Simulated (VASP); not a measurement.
# KCeS2: structure and properties in VASP, part 8 of 11

What structure and properties does PBEsol + U give KCeS2, and how near are they to the measured ones? The start is a computed cell from the Materials Project.

VASP 6.6.1, plane waves and PAW; the level of theory is named at each step.

Still holding for the runs below: The cell holds one magnetic atom, so no antiferromagnetic order fits into it. DFT+U on an f shell has many metastable occupations, and no search among them was made.

So far, gap on the k-mesh (eV): step 2 (magnetic order: ferromagnetic) 2.29; step 6 (relaxing cell and atoms (PBEsol + U)) 2.29; step 10 (total and projected DOS (PBEsol + U)) 2.26.

### Step 11. Zone-centre phonons (PBEsol + U)

Level of this step: PBEsol, DFT+U (Ce f 6 eV), spin-polarised from a ferromagnetic start; plane waves and PAW (K_sv, Ce, S) (VASP).

Zone-centre modes test whether the atoms sit at a minimum within this cell. IBRION = 6 takes the force constants from differences of forces between displaced cells, so the forces must be tight.

Input file INCAR:

```
SYSTEM = KCeS2
PREC = Accurate
ENCUT = 400
EDIFF = 1E-08
NELM = 150
ISMEAR = 0
SIGMA = 0.05
LREAL = .FALSE.
ALGO = Normal
GGA = PS
NBANDS = 25
ISPIN = 2
MAGMOM = -0 0.992 -0.01 -0.01
LDAU = .TRUE.
LDAUTYPE = 2
LDAUL = -1 3 -1
LDAUU = 0 6 0
LDAUJ = 0 0 0
LDAUPRINT = 1
LASPH = .TRUE.
LMAXMIX = 6
AMIX = 0.2
BMIX = 1E-04
AMIX_MAG = 0.8
BMIX_MAG = 1E-04
LORBIT = 11
LWAVE = .FALSE.
LCHARG = .FALSE.
KPAR = 8
IBRION = 6
NFREE = 2
POTIM = 0.015
ISIF = 2
NSW = 1
```

Input file POSCAR:

```
KCeS2
1.0
    2.1041055605      1.2148059118      7.2583261421
   -2.1041055605      1.2148059118      7.2583261421
    0.0000000000     -2.4296118235      7.2583261421
K Ce S
1 1 2
Direct
    0.5000000000      0.5000000000      0.5000000000
    0.0000000000      0.0000000000      0.0000000000
    0.2629669045      0.2629669045      0.2629669045
    0.7370330955      0.7370330955      0.7370330955
```

Input file KPOINTS:

```
Automatic mesh
0
Gamma
7 7 7
0 0 0
```

PAW data sets: K_sv, Ce and S (PBE family, release 64).

On the command line:

```bash
$ mpirun -np 8 vasp_std
```

The program printed:

```text
[... set-up lines as in an earlier step ...]
 entering main loop
       N       E                     dE             d eps       ncg     rms          rms(c)
DAV:   1     0.294888710699E+03    0.29489E+03   -0.11206E+04  4400   0.106E+03
DAV:   2     0.199789490081E+02   -0.27491E+03   -0.25146E+03  5452   0.265E+02
DAV:   3    -0.204410012430E+02   -0.40420E+02   -0.39675E+02  5748   0.117E+02
DAV:   4    -0.229615129812E+02   -0.25205E+01   -0.24971E+01  7380   0.243E+01
DAV:   5    -0.230996773878E+02   -0.13816E+00   -0.13809E+00  6807   0.572E+00    0.113E+01
DAV:   6    -0.209113974704E+02    0.21883E+01   -0.60020E+00  6118   0.121E+01    0.669E+00
DAV:   7    -0.210194786386E+02   -0.10808E+00   -0.13668E+00  7318   0.473E+00    0.646E+00
DAV:   8    -0.215871604111E+02   -0.56768E+00   -0.37543E+00  6455   0.629E+00    0.568E+00
DAV:   9    -0.224212437978E+02   -0.83408E+00   -0.50740E-01  7535   0.361E+00    0.451E+00
DAV:  10    -0.222088053441E+02    0.21244E+00   -0.82648E-01  7317   0.691E+00    0.250E+00
DAV:  11    -0.228658748707E+02   -0.65707E+00   -0.14253E-01  7534   0.375E+00    0.121E+00
DAV:  12    -0.228773907809E+02   -0.11516E-01   -0.27907E-02  7109   0.109E+00    0.683E-01
DAV:  13    -0.228795655015E+02   -0.21747E-02   -0.24595E-02  6471   0.109E+00    0.256E-01
DAV:  14    -0.228770571250E+02    0.25084E-02   -0.55873E-03  7279   0.461E-01    0.174E-01
DAV:  15    -0.228796880983E+02   -0.26310E-02   -0.12703E-03  7075   0.269E-01    0.106E-01
DAV:  16    -0.228806743516E+02   -0.98625E-03   -0.45186E-04  7608   0.160E-01    0.607E-02
DAV:  17    -0.228811534570E+02   -0.47911E-03   -0.44271E-04  7172   0.157E-01    0.292E-02
DAV:  18    -0.228812383547E+02   -0.84898E-04   -0.98885E-05  6704   0.699E-02    0.268E-02
DAV:  19    -0.228813153502E+02   -0.76996E-04   -0.81827E-05  7032   0.712E-02    0.243E-02
DAV:  20    -0.228814162422E+02   -0.10089E-03   -0.62973E-04  6949   0.197E-01    0.255E-02
DAV:  21    -0.228814724010E+02   -0.56159E-04   -0.88416E-05  6881   0.571E-02    0.206E-02
DAV:  22    -0.228815312429E+02   -0.58842E-04   -0.50544E-05  6964   0.603E-02    0.994E-03
DAV:  23    -0.228815504228E+02   -0.19180E-04   -0.41884E-05  7066   0.484E-02    0.415E-03
DAV:  24    -0.228815528059E+02   -0.23831E-05   -0.29958E-06  6523   0.102E-02    0.203E-03
DAV:  25    -0.228815534959E+02   -0.69003E-06   -0.33044E-06  6837   0.140E-02    0.136E-03
DAV:  26    -0.228815536220E+02   -0.12607E-06   -0.46901E-07  7026   0.380E-03    0.848E-04
DAV:  27    -0.228815536605E+02   -0.38507E-07   -0.14215E-07  6221   0.298E-03    0.418E-04
DAV:  28    -0.228815536623E+02   -0.18085E-08   -0.32088E-08  5273   0.106E-03
   1 F= -.22881554E+02 E0= -.22881554E+02  d E =-.826649E-14  mag=     1.0000
 Found     6 degrees of freedom:
 Finite differences POTIM= 0.01500 DOF=   6
 bond charge predicted
       N       E                     dE             d eps       ncg     rms          rms(c)
DAV:   1    -0.228799761600E+02    0.15775E-02   -0.57569E-01 10117   0.266E+00    0.104E-01
DAV:   2    -0.228813520998E+02   -0.13759E-02   -0.14841E-02 11846   0.734E-01    0.301E-02
DAV:   3    -0.228814101515E+02   -0.58052E-04   -0.62370E-04 18087   0.866E-02    0.174E-02
DAV:   4    -0.228814075955E+02    0.25560E-05   -0.17700E-05 13204   0.184E-02    0.106E-02
DAV:   5    -0.228814075945E+02    0.99135E-09   -0.82677E-06 13696   0.133E-02    0.457E-03
DAV:   6    -0.228814074914E+02    0.10313E-06   -0.97297E-07 14047   0.555E-03    0.220E-03
DAV:   7    -0.228814074772E+02    0.14240E-07   -0.23284E-07 16696   0.194E-03    0.133E-03
DAV:   8    -0.228814074646E+02    0.12534E-07   -0.94025E-08 11960   0.160E-03    0.606E-04
DAV:   9    -0.228814074708E+02   -0.62118E-08   -0.31832E-08 11497   0.776E-04
   2 F= -.22881407E+02 E0= -.22881407E+02  d E =-.195609E-13  mag=     1.0000
[... from here on, the cycles between the ionic steps are left out ...]
   3 F= -.22881407E+02 E0= -.22881407E+02  d E =-.654599E-13  mag=     1.0000
   4 F= -.22881235E+02 E0= -.22881235E+02  d E =-.178514E-12  mag=     1.0000
   5 F= -.22881235E+02 E0= -.22881235E+02  d E =-.303313E-12  mag=     1.0000
   6 F= -.22881079E+02 E0= -.22881079E+02  d E =-.311938E-12  mag=     1.0000
   7 F= -.22881079E+02 E0= -.22881079E+02  d E =-.331169E-12  mag=     1.0000
   8 F= -.22880459E+02 E0= -.22880459E+02  d E =-.538446E-12  mag=     1.0000
   9 F= -.22880459E+02 E0= -.22880459E+02  d E =-.539105E-12  mag=     1.0000
  10 F= -.22881142E+02 E0= -.22881142E+02  d E =-.375122E-12  mag=     1.0000
  11 F= -.22881142E+02 E0= -.22881142E+02  d E =-.375734E-12  mag=     1.0000
  12 F= -.22880937E+02 E0= -.22880937E+02  d E =-.145221E-13  mag=     1.0000
 Finite differences progress:
  Degree of freedom:   6/  6
  Displacement:        1/  2
  Total:              11/ 12
 bond charge predicted
       N       E                     dE             d eps       ncg     rms          rms(c)
DAV:   1    -0.228776801646E+02    0.32565E-02   -0.99892E-01  4466   0.326E+00    0.463E-01
DAV:   2    -0.228812299243E+02   -0.35498E-02   -0.43182E-02  6976   0.134E+00    0.217E-01
DAV:   3    -0.228810494491E+02    0.18048E-03   -0.12068E-03  6800   0.166E-01    0.169E-01
DAV:   4    -0.228809168382E+02    0.13261E-03   -0.53126E-04  6056   0.102E-01    0.102E-01
DAV:   5    -0.228809237640E+02   -0.69258E-05   -0.13988E-04  6926   0.660E-02    0.506E-02
DAV:   6    -0.228809261345E+02   -0.23706E-05   -0.27705E-05  7375   0.270E-02    0.163E-02
DAV:   7    -0.228809233809E+02    0.27536E-05   -0.83102E-06  7073   0.152E-02    0.794E-03
DAV:   8    -0.228809230530E+02    0.32787E-06   -0.25624E-06  6880   0.728E-03    0.478E-03
DAV:   9    -0.228809229487E+02    0.10428E-06   -0.65064E-07  6710   0.434E-03    0.188E-03
DAV:  10    -0.228809229761E+02   -0.27391E-07   -0.20421E-07  6719   0.273E-03    0.954E-04
DAV:  11    -0.228809230211E+02   -0.44924E-07   -0.55611E-08  6266   0.176E-03    0.856E-04
DAV:  12    -0.228809230592E+02   -0.38138E-07   -0.36630E-08  5655   0.155E-03    0.625E-04
DAV:  13    -0.228809231019E+02   -0.42668E-07   -0.53917E-08  5999   0.180E-03    0.430E-04
DAV:  14    -0.228809231310E+02   -0.29185E-07   -0.37923E-08  5612   0.151E-03    0.377E-04
DAV:  15    -0.228809231547E+02   -0.23671E-07   -0.47669E-08  5728   0.172E-03    0.303E-04
DAV:  16    -0.228809231719E+02   -0.17170E-07   -0.52000E-08  5695   0.175E-03    0.186E-04
DAV:  17    -0.228809231798E+02   -0.79181E-08   -0.43939E-08  5545   0.159E-03
  13 F= -.22880923E+02 E0= -.22880923E+02  d E =-.894621E-11  mag=     1.0000
 Finite differences progress:
  Degree of freedom:   6/  6
  Displacement:        2/  2
  Total:              12/ 12
```

The job ended after 60 min (8 MPI ranks of Intel Xeon Platinum 8259CL at 2.50GHz (Skylake/Cascade Lake), shared host; peak memory 8.2 GiB).

OUTCAR, selected parts (step 11):

```text
   NELECT =      33.0000    total number of electrons

atom =   2  type =  2  l = 3

 onsite density matrix

spin component  1

  0.4321 -0.0000  0.0000  0.4776 -0.0000  0.0000 -0.0000
 -0.0000  0.0119 -0.0000  0.0000  0.0029 -0.0000 -0.0000
  0.0000 -0.0000  0.0048  0.0000 -0.0000  0.0029  0.0000
  0.4776  0.0000  0.0000  0.5698 -0.0000  0.0000 -0.0000
 -0.0000  0.0029 -0.0000 -0.0000  0.0048 -0.0000  0.0000
  0.0000 -0.0000  0.0029  0.0000 -0.0000  0.0119 -0.0000
 -0.0000 -0.0000  0.0000 -0.0000  0.0000 -0.0000  0.0047

spin component  2

  0.0093 -0.0000 -0.0000 -0.0076 -0.0000  0.0000 -0.0000
 -0.0000  0.0102 -0.0000  0.0000  0.0024 -0.0000 -0.0000
 -0.0000 -0.0000  0.0043  0.0000 -0.0000  0.0024  0.0000
 -0.0076  0.0000  0.0000  0.0064 -0.0000  0.0000 -0.0000
 -0.0000  0.0024 -0.0000 -0.0000  0.0043 -0.0000  0.0000
  0.0000 -0.0000  0.0024  0.0000 -0.0000  0.0102 -0.0000
 -0.0000 -0.0000  0.0000 -0.0000  0.0000 -0.0000  0.0044

 occupancies and eigenvectors

  o =  0.0001  v =  0.0000  0.0000  0.0000  0.0000  0.0000  0.0000  0.0000  0.6373  0.0000  0.0000  0.7706  0.0000 -0.0000  0.0000      0.0000  0.0000  0.0000  0.0000  0.0000  0.0000  0.0000  0.0000  0.0000  0.0000  0.0000  0.0000  0.0000  0.0000
  o =  0.0035  v =  0.0000  0.0000  0.0000  0.0000  0.0000  0.0000  0.0000 -0.0000 -0.3333  0.1468 -0.0000  0.9298 -0.0526 -0.0000      0.0000  0.0000  0.0000  0.0000  0.0000  0.0000  0.0000  0.0000  0.0000  0.0000  0.0000  0.0000  0.0000  0.0000
  o =  0.0035  v =  0.0000  0.0000  0.0000  0.0000  0.0000  0.0000  0.0000  0.0000 -0.0526 -0.9298  0.0000  0.1468  0.3333  0.0000      0.0000  0.0000  0.0000  0.0000  0.0000  0.0000  0.0000  0.0000  0.0000  0.0000  0.0000  0.0000  0.0000  0.0000
  o =  0.0037  v =  0.0000  0.3348 -0.1409 -0.0000 -0.9303  0.0507  0.0000  0.0000  0.0000  0.0000  0.0000  0.0000  0.0000  0.0000      0.0000  0.0000  0.0000  0.0000  0.0000  0.0000  0.0000  0.0000  0.0000  0.0000  0.0000  0.0000  0.0000  0.0000
  o =  0.0037  v = -0.0000  0.0507  0.9303 -0.0000 -0.1409 -0.3348 -0.0000  0.0000  0.0000  0.0000  0.0000  0.0000  0.0000  0.0000      0.0000  0.0000  0.0000  0.0000  0.0000  0.0000  0.0000  0.0000  0.0000  0.0000  0.0000  0.0000  0.0000  0.0000
  o =  0.0044  v =  0.0000  0.0000  0.0000  0.0000  0.0000  0.0000  0.0000  0.0000  0.0000 -0.0000  0.0000 -0.0000  0.0000 -1.0000      0.0000  0.0000  0.0000  0.0000  0.0000  0.0000  0.0000  0.0000  0.0000  0.0000  0.0000  0.0000  0.0000  0.0000
  o =  0.0047  v = -0.0000 -0.0000  0.0000  0.0000  0.0000 -0.0000  1.0000  0.0000  0.0000  0.0000  0.0000  0.0000  0.0000  0.0000      0.0000  0.0000  0.0000  0.0000  0.0000  0.0000  0.0000  0.0000  0.0000  0.0000  0.0000  0.0000  0.0000  0.0000
  o =  0.0111  v =  0.0000  0.0000  0.0000  0.0000  0.0000  0.0000  0.0000 -0.0000 -0.3179 -0.3176  0.0000 -0.1139 -0.8861  0.0000      0.0000  0.0000  0.0000  0.0000  0.0000  0.0000  0.0000  0.0000  0.0000  0.0000  0.0000  0.0000  0.0000  0.0000
  o =  0.0111  v =  0.0000  0.0000  0.0000  0.0000  0.0000  0.0000  0.0000 -0.0000 -0.8861  0.1139  0.0000 -0.3176  0.3179  0.0000      0.0000  0.0000  0.0000  0.0000  0.0000  0.0000  0.0000  0.0000  0.0000  0.0000  0.0000  0.0000  0.0000  0.0000
  o =  0.0129  v = -0.0000 -0.3013 -0.3208  0.0000 -0.1084 -0.8914  0.0000  0.0000  0.0000  0.0000  0.0000  0.0000  0.0000  0.0000      0.0000  0.0000  0.0000  0.0000  0.0000  0.0000  0.0000  0.0000  0.0000  0.0000  0.0000  0.0000  0.0000  0.0000
  o =  0.0129  v = -0.0000 -0.8914  0.1084  0.0000 -0.3208  0.3013  0.0000  0.0000  0.0000  0.0000  0.0000  0.0000  0.0000  0.0000      0.0000  0.0000  0.0000  0.0000  0.0000  0.0000  0.0000  0.0000  0.0000  0.0000  0.0000  0.0000  0.0000  0.0000
  o =  0.0156  v =  0.0000  0.0000  0.0000  0.0000  0.0000  0.0000  0.0000 -0.7706  0.0000  0.0000  0.6373  0.0000  0.0000 -0.0000      0.0000  0.0000  0.0000  0.0000  0.0000  0.0000  0.0000  0.0000  0.0000  0.0000  0.0000  0.0000  0.0000  0.0000
[...]
0.000000  0.000000 16.048880     0.000005    0.707107   -0.000000

   4 f  =    6.006320 THz    37.738821 2PiTHz  200.349267 cm-1    24.840132 meV
             X         Y         Z           dx          dy          dz
      0.000000  0.000000 10.887489    -0.000000   -0.000000    0.000000
      0.000000  0.000000  0.000000     0.000000   -0.000000   -0.000000
      0.000000  0.000000  5.726099    -0.707107    0.000005   -0.000000
      0.000000  0.000000 16.048880     0.707107   -0.000005    0.000000

   5 f  =    5.176181 THz    32.522907 2PiTHz  172.658825 cm-1    21.406956 meV
             X         Y         Z           dx          dy          dz
      0.000000  0.000000 10.887489     0.000001    0.240399    0.000000
      0.000000  0.000000  0.000000     0.000002    0.453762   -0.000000
      0.000000  0.000000  5.726099    -0.000002   -0.606757    0.000000
      0.000000  0.000000 16.048880    -0.000002   -0.606757    0.000000

   6 f  =    5.176181 THz    32.522907 2PiTHz  172.658825 cm-1    21.406956 meV
             X         Y         Z           dx          dy          dz
      0.000000  0.000000 10.887489    -0.240399    0.000001    0.000000
      0.000000  0.000000  0.000000    -0.453762    0.000002   -0.000000
      0.000000  0.000000  5.726099     0.606757   -0.000002   -0.000000
      0.000000  0.000000 16.048880     0.606757   -0.000002   -0.000000

   7 f  =    4.557089 THz    28.633038 2PiTHz  152.008143 cm-1    18.846599 meV
             X         Y         Z           dx          dy          dz
      0.000000  0.000000 10.887489    -0.000000   -0.000000   -0.910938
      0.000000  0.000000  0.000000    -0.000000    0.000000    0.267556
      0.000000  0.000000  5.726099     0.000000   -0.000000    0.222043
      0.000000  0.000000 16.048880     0.000000   -0.000000    0.222043

   8 f  =    2.898991 THz    18.214900 2PiTHz   96.699941 cm-1    11.989259 meV
             X         Y         Z           dx          dy          dz
      0.000000  0.000000 10.887489    -0.000000    0.883220   -0.000000
      0.000000  0.000000  0.000000     0.000000   -0.468959    0.000000
      0.000000  0.000000  5.726099     0.000000   -0.000388    0.000000
      0.000000  0.000000 16.048880     0.000000   -0.000388    0.000000

   9 f  =    2.898991 THz    18.214900 2PiTHz   96.699941 cm-1    11.989259 meV
             X         Y         Z           dx          dy          dz
      0.000000  0.000000 10.887489    -0.883220   -0.000000   -0.000000
      0.000000  0.000000  0.000000     0.468959    0.000000    0.000000
      0.000000  0.000000  5.726099     0.000388    0.000000   -0.000000
      0.000000  0.000000 16.048880     0.000388    0.000000    0.000000

  10 f/i=    0.004139 THz     0.026008 2PiTHz    0.138072 cm-1     0.017119 meV
             X         Y         Z           dx          dy          dz
      0.000000  0.000000 10.887489     0.000000    0.000000    0.400008
      0.000000  0.000000  0.000000     0.000000    0.000000    0.759049
      0.000000  0.000000  5.726099     0.000000    0.000000    0.363207
      0.000000  0.000000 16.048880     0.000000    0.000000    0.363207

  11 f/i=    0.006164 THz     0.038729 2PiTHz    0.205604 cm-1     0.025492 meV
             X         Y         Z           dx          dy          dz
      0.000000  0.000000 10.887489    -0.402607   -0.006242    0.000000
      0.000000  0.000000  0.000000    -0.757654   -0.011747    0.000000
      0.000000  0.000000  5.726099    -0.363062   -0.005629    0.000000
      0.000000  0.000000 16.048880    -0.363062   -0.005629    0.000000

  12 f/i=    0.006164 THz     0.038729 2PiTHz    0.205604 cm-1     0.025492 meV
             X         Y         Z           dx          dy          dz
      0.000000  0.000000 10.887489     0.006242   -0.402607    0.000000
      0.000000  0.000000  0.000000     0.011747   -0.757654    0.000000
      0.000000  0.000000  5.726099     0.005629   -0.363062    0.000000
      0.000000  0.000000 16.048880     0.005629   -0.363062    0.000000

 ELASTIC MODULI CONTR FROM IONIC RELAXATION (kBar)
 Direction    XX          YY          ZZ          XY          YZ          ZX
 --------------------------------------------------------------------------------
 XX        -148.6129    -76.4775   -121.7894      0.0000    -74.1616      0.0000
 YY         -76.4775   -148.6129   -121.7894      0.0000     74.1616      0.0000
 ZZ        -121.7894   -121.7894   -131.7930      0.0000     -0.0000      0.0000
 XY           0.0000      0.0000      0.0000    -36.0677     -0.0000    -74.1619
 YZ         -74.1616     74.1616     -0.0000     -0.0000   -152.4894     -0.0000
 ZX           0.0000      0.0000      0.0000    -74.1619     -0.0000   -152.4908
 --------------------------------------------------------------------------------

[... 9 parts as in an earlier step ...]

[... 14 further parts left out ...]
[key lines of the parts left out:]
E-fermi :   2.5114
```

CONTCAR:

```
KCeS2
   1.00000000000000
     2.1041055604999999    1.2148059118000001    7.2583261420999996
    -2.1041055604999999    1.2148059118000001    7.2583261420999996
     0.0000000000000000   -2.4296118235000002    7.2583261420999996
  K               Ce              S
     1     1     2
Direct
     0.5000000000000000    0.5000000000000000    0.5000000000000000
     0.0000000000000000    0.0000000000000000    0.0000000000000000
     0.2622780404420803    0.2622780404420803    0.2622780404420519
     0.7370330955000028    0.7370330955000028    0.7370330955000028
```

The last energy, forces, stress and levels in OUTCAR belong to the last displaced cell, not to the cell of POSCAR.

This step gave:

* bands: 25
* irreducible k-points: 44
* pressure of the cell: 0.01640 GPa
* largest force of the cell: 3.80e-4 eV/Å

Transverse limit, no LO-TO splitting. The modes at Γ (shares of kinetic energy by element, %):

| mode | frequency (cm⁻¹) | symmetry | K % | Ce % | S % |
| --- | --- | --- | --- | --- | --- |
| 1 | -0.2 | acoustic | 16 | 57 | 26 |
| 2 | -0.2 | acoustic | 16 | 57 | 26 |
| 3 | -0.1 | acoustic | 16 | 58 | 26 |
| 4 | 96.7 | Eu | 78 | 22 | 0 |
| 5 | 96.7 | Eu | 78 | 22 | 0 |
| 6 | 152.0 | A2u | 83 | 7 | 10 |
| 7 | 172.7 | Eu | 6 | 21 | 74 |
| 8 | 172.7 | Eu | 6 | 21 | 74 |
| 9 | 200.3 | Eg | 0 | 0 | 100 |
| 10 | 200.3 | Eg | 0 | 0 | 100 |
| 11 | 221.5 | A2u | 1 | 35 | 64 |
| 12 | 246.0 | A1g | 0 | 0 | 100 |

Displacements in mode 5 (96.7 cm⁻¹), the largest set to 1:
```
K1   0.00  1.00  0.00
Ce2  0.00 -0.28  0.00
S3   0.00  0.00  0.00
S4   0.00  0.00  0.00
```

Displacements in mode 10 (200.3 cm⁻¹), the largest set to 1:
```
K1   0.00  0.00  0.00
Ce2  0.00  0.00  0.00
S3   0.00 -1.00  0.00
S4   0.00  1.00  0.00
```

The three acoustic modes lie within 0.2 cm⁻¹ of zero, and all others are real. By the characters of their eigenvectors the optical modes sort into (cm⁻¹) Raman active: Eg 200, A1g 246; infrared active: Eu 97, A2u 152, Eu 173, A2u 221. With a centre of inversion no mode is active in both.

(Part 8 of 11 ends here.)

[Lines on the potential files, build, host, timing and source positions are cut from VASP's logs without a mark.]

[Logs are printed without paths, hosts, clocks, repeated set-up lines and the standing remarks that a program may print on its own settings, such as how far it seeks lower states.]

[Hosts, paths, dates, database ids (printed as entryN), source tags and the programs' standing remarks are cut or masked in the printed files.]

[A measured line is paired with the nearest computed mode of its activity, which favours agreement.]

[In band tables of VASP the shares of atoms and orbitals are scaled to a sum of 1 inside the atoms' spheres.]
